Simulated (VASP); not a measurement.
# LuCr2Si2 (I4/mmm) in VASP: single point with PBEsol

Aim: the single point of LuCr2Si2 with PBEsol.

Program: VASP 6.6.1. These are calculated values, not measurements. Logs are shortened: lines on timing, memory, paths and dates and some standing lists are left out, and cuts for length are marked.

## 1. The cell of the first run

It takes space group I4/mmm (No. 139, tetragonal). Conventional cell: a = 3.657 Å, b = 3.657 Å, c = 10.185 Å, α = 90.00°, β = 90.00°, γ = 90.00°. Within 3.7 Å of Lu (site symmetry 4/mmm) lie 8 Si at 2.83 Å and 8 Cr at 3.13 Å and 4 Lu at 3.66 Å. Cr (site symmetry -4m2) has 4 Si at 2.30 Å and 4 Cr at 2.59 Å within 3.0 Å. Within 3.0 Å of Si (site symmetry 4mm) lie 4 Cr at 2.30 Å and 1 Si at 2.31 Å and 4 Lu at 2.83 Å.

## 2. Single point, PBEsol, collinear spin, antiferromagnetic start

INCAR

```
SYSTEM = LuCr2Si2
PREC = Accurate
ENCUT = 520
EDIFF = 1E-6
ISMEAR = -1
SIGMA = 0.1
LREAL = .False.
LASPH = .True.
NELM = 150
ALGO = Normal
ISIF = 2
LWAVE = .False.
LCHARG = .True.
ISPIN = 2
MAGMOM = 0 1.5 -1.5 0 0
LORBIT = 11
LMAXMIX = 4
GGA = PS
LVHAR = .True.
NBANDS = 40
KPAR = 4
```

KPOINTS

```
regular mesh
0
Gamma
  14 14 14
  0 0 0
```

POSCAR

```
LuCr2Si2
1.0
   -1.8285600000      1.8285600000      5.0925820800
    1.8285600000     -1.8285600000      5.0925820800
    1.8285600000      1.8285600000     -5.0925820800
Lu Cr Si
1 2 2
Direct
    0.0000000000      0.0000000000      0.0000000000
    0.7500000000      0.2500000000      0.5000000000
    0.2500000000      0.7500000000      0.5000000000
    0.6134720000      0.6134720000      0.0000000000
    0.3865280000      0.3865280000      0.0000000000
```

Potentials or basis: VASP PAW PBE potentials, release 64 (Lu, Cr_pv, Si).

Started as:

```console
cat potpaw_PBE.64/Lu/POTCAR potpaw_PBE.64/Cr_pv/POTCAR potpaw_PBE.64/Si/POTCAR > POTCAR
mpirun -np 4 vasp_std > vasp.out
```

OUTCAR:

```text
SYSTEM = LuCr2Si2
   PREC = Accurate
   ENCUT = 520
   EDIFF = 1E-6
   ISMEAR = -1
   LREAL = .False.
   LASPH = .True.
   NELM = 150
   ISIF = 2
   ISPIN = 2
   LORBIT = 11
   GGA = PS

 ion  position               nearest neighbor table
   1  0.000  0.000  0.000-   5 2.83   4 2.83   4 2.83   4 2.83   4 2.83   5 2.83   5 2.83   5 2.83
                             2 3.13   3 3.13   2 3.13   3 3.13   2 3.13   2 3.13   3 3.13   3 3.13
   2  0.750  0.250  0.500-   5 2.30   4 2.30   5 2.30   4 2.30   3 2.59   3 2.59   3 2.59   3 2.59
                             1 3.13   1 3.13   1 3.13   1 3.13
   3  0.250  0.750  0.500-   5 2.30   4 2.30   5 2.30   4 2.30   2 2.59   2 2.59   2 2.59   2 2.59
                             1 3.13   1 3.13   1 3.13   1 3.13
   4  0.613  0.613  0.000-   3 2.30   2 2.30   2 2.30   3 2.30   5 2.31   1 2.83   1 2.83   1 2.83
                             1 2.83
   5  0.387  0.387  0.000-   2 2.30   3 2.30   3 2.30   2 2.30   4 2.31   1 2.83   1 2.83   1 2.83
                             1 2.83

  LATTYP: Found a body centered tetragonal cell.
 ALAT       =     3.6571200000
 C/A-ratio  =     2.7850232314

  Lattice vectors:

 A1 = (  -1.8285600000,   1.8285600000,   5.0925820800)
 A2 = (   1.8285600000,  -1.8285600000,   5.0925820800)
 A3 = (   1.8285600000,   1.8285600000,  -5.0925820800)

Analysis of symmetry for initial positions (statically):
=====================================================================
 Subroutine PRICEL returns:
 Original cell was already a primitive cell.

 Routine SETGRP: Setting up the symmetry group for a
 body centered tetragonal supercell.

 Subroutine GETGRP returns: Found 16 space group operations
 (whereof 16 operations were pure point group operations)
 out of a pool of 16 trial point group operations.

The static configuration has the point symmetry D_4h.

Analysis of symmetry for dynamics (positions and initial velocities):
=====================================================================
 Subroutine PRICEL returns:
 Original cell was already a primitive cell.

 Routine SETGRP: Setting up the symmetry group for a
 body centered tetragonal supercell.

 Subroutine GETGRP returns: Found 16 space group operations
 (whereof 16 operations were pure point group operations)
 out of a pool of 16 trial point group operations.

The dynamic configuration has the point symmetry D_4h.

Analysis of structural, dynamic, and magnetic symmetry:
=====================================================================
[... 150 lines left out ...]
 maximum number of plane-waves:      1854
   NGX = 21   NGY = 21   NGZ = 21

 number of electron      57.0000006 magnetization      -0.0000000

 number of electron      57.0000006 magnetization       0.0000000

 Free energy of the ion-electron system (eV)
  ---------------------------------------------------
  ext. energy  EPLUGINS =         0.00000000
  ---------------------------------------------------
  free energy    TOTEN  =       -38.97058551 eV

  energy without entropy =      -38.87008849  energy(sigma->0) =      -38.92033700

 E-fermi :   8.6810     XC(G=0): -12.7255

 val. band max:        8.6756332545   @ k =  -0.2857   0.0714   0.0000
 cond. band min:       8.6816814534   @ k =   0.2143   0.0714   0.0714
 fundamental gap:      0.0060481989
 Fermi energy:         8.6810332069

 spin component 1

 k-point     1 :       0.0000    0.0000    0.0000
  band No.  band energies     occupation
      1     -46.6391      1.00000
      2     -34.4473      1.00000
      3     -34.4473      1.00000
      4     -34.3899      1.00000
      5     -33.4721      1.00000
      6     -33.3594      1.00000
[... 1021 lines left out ...]
     39      14.9334      0.00000
     40      15.6933      0.00000

 [... further k-points ...]

 spin component 2

 k-point     1 :       0.0000    0.0000    0.0000
  band No.  band energies     occupation
      1     -46.6391      1.00000
      2     -34.4473      1.00000
      3     -34.4473      1.00000
      4     -34.3899      1.00000
      5     -33.4721      1.00000
      6     -33.3594      1.00000
[... 1021 lines left out ...]
     39      14.9334      0.00000
     40      15.7004      0.00000

 [... further k-points ...]

------------------------ aborting loop because EDIFF is reached ----------------------------------------

  FORCE on cell =-STRESS in cart. coord.  units (eV):
  Direction    XX          YY          ZZ          XY          YZ          ZX
  --------------------------------------------------------------------------------------
  -------------------------------------------------------------------------------------
  Total        7.3700865      7.3700865      8.5801495      0.0000000      0.0000000      0.0000000
  in kB      173.3671088    173.3671088    201.8315146      0.0000000      0.0000000      0.0000000
  external PRESSURE =     182.8552441 kB  Pullay stress =       0.0000000 kB

 VOLUME and BASIS-vectors are now :
 -----------------------------------------------------------------------------
  energy-cutoff  :      520.00
  volume of cell :       68.11
      direct lattice vectors                 reciprocal lattice vectors
    -1.828560000  1.828560000  5.092582080     0.000000000  0.273439209  0.098182021
     1.828560000 -1.828560000  5.092582080     0.273439209  0.000000000  0.098182021
     1.828560000  1.828560000 -5.092582080     0.273439209  0.273439209  0.000000000

 POSITION                                       TOTAL-FORCE (eV/Angst)
 -----------------------------------------------------------------------------------
      0.00000      0.00000      0.00000        -0.000000     -0.000000     -0.000000
     -0.00000      1.82856      2.54629        -0.000000     -0.000000     -0.000000
      1.82856     -0.00000      2.54629        -0.000000     -0.000000     -0.000000
      0.00000      0.00000      6.24831         0.000000      0.000000     -0.658702
      0.00000      0.00000      3.93685         0.000000      0.000000      0.658702
 -----------------------------------------------------------------------------------
    total drift:                               -0.000000     -0.000000      0.000000

  FREE ENERGIE OF THE ION-ELECTRON SYSTEM (eV)
  ---------------------------------------------------
  free  energy   TOTEN  =       -38.9705855074 eV

  energy  without entropy=      -38.8700884900  energy(sigma->0) =      -38.92033700

 total charge

# of ion       s       p       d       f       tot
--------------------------------------------------
    1        2.251   6.123   1.093  13.990  23.457
    2        0.384   6.424   4.350   0.000  11.157
    3        0.384   6.424   4.350   0.000  11.157
    4        0.775   1.070   0.000   0.000   1.845
    5        0.775   1.070   0.000   0.000   1.845
--------------------------------------------------
tot          4.568  21.110   9.792  13.990  49.460

 magnetization (x)

# of ion       s       p       d       f       tot
--------------------------------------------------
    1        0.000   0.000   0.000   0.000   0.000
    2        0.013   0.021   0.982   0.000   1.016
    3       -0.013  -0.021  -0.982   0.000  -1.016
    4        0.000   0.000   0.000   0.000   0.000
    5        0.000   0.000   0.000   0.000   0.000
--------------------------------------------------
tot          0.000   0.000   0.000   0.000   0.000
```

OSZICAR:

```text
N       E                     dE             d eps       ncg     rms          rms(c)
DAV:   1     0.467217279563E+03    0.46722E+03   -0.26087E+04 59168   0.397E+03
DAV:   2     0.957113215982E+00   -0.46626E+03   -0.44274E+03 46592   0.681E+02
DAV:   3    -0.418426724689E+02   -0.42800E+02   -0.41137E+02 42328   0.140E+02
DAV:   4    -0.445393809194E+02   -0.26967E+01   -0.26721E+01 58808   0.330E+01
DAV:   5    -0.446509475201E+02   -0.11157E+00   -0.11147E+00 54352   0.516E+00    0.269E+01
DAV:   6    -0.472068047281E+02   -0.25559E+01   -0.79003E+01 48264   0.605E+01    0.271E+01
DAV:   7    -0.393397512556E+02    0.78671E+01   -0.49157E+01 56256   0.120E+02    0.834E+00
DAV:   8    -0.390561046607E+02    0.28365E+00   -0.42609E+00 53960   0.184E+01    0.361E+00
DAV:   9    -0.389646338268E+02    0.91471E-01   -0.39756E-01 56824   0.451E+00    0.167E+00
DAV:  10    -0.389608255513E+02    0.38083E-02   -0.86558E-02 55528   0.180E+00    0.982E-01
DAV:  11    -0.389652151677E+02   -0.43896E-02   -0.34224E-02 56720   0.924E-01    0.442E-01
DAV:  12    -0.389683190412E+02   -0.31039E-02   -0.18536E-02 58304   0.497E-01    0.290E-01
DAV:  13    -0.389699326791E+02   -0.16136E-02   -0.11317E-02 57400   0.483E-01    0.147E-01
DAV:  14    -0.389705108403E+02   -0.57816E-03   -0.57703E-03 50208   0.251E-01    0.702E-02
DAV:  15    -0.389705803036E+02   -0.69463E-04   -0.72447E-04 54200   0.124E-01    0.271E-02
DAV:  16    -0.389705858117E+02   -0.55081E-05   -0.80817E-05 57760   0.355E-02    0.102E-02
DAV:  17    -0.389705855074E+02    0.30436E-06   -0.39704E-06 46352   0.212E-02
   1 F= -.38970586E+02 E0= -.38920337E+02  d E =-.100497E+00  mag=     0.0000
```

Run time: 7.5 min. Hardware: 4 MPI ranks of Intel Xeon 6975P-C (Granite Rapids), shared host; peak memory 1.1 GiB.

What came out:

| Property | Result |
| --- | --- |
| Free energy | -38.9706 eV |
| Pressure | 18.3 GPa |
| Largest force | 0.659 eV/Å |
| Net moment | 0.00 μB per cell |
| Site moments | Lu +0.00; Cr +1.02, -1.02; Si +0.00 μB |
| Valence electrons inside the program's atomic spheres | Lu 23.46; Cr 11.16; Si 1.84 |

Forces on the atoms (eV/Å):
```
Lu   0.000  0.000  0.000
Cr   0.000  0.000  0.000
Cr   0.000  0.000  0.000
Si   0.000  0.000 -0.659
Si   0.000  0.000  0.659
```

Stress tensor (GPa, compression positive):
```
17.34  0.00  0.00
 0.00 17.34  0.00
 0.00  0.00 20.18
```

Caveat: the cell stands under pressure; the PAW data sets were made with another functional, which shifts forces and pressure a little; spin-orbit coupling is left out, which moves the levels of the heavy elements.
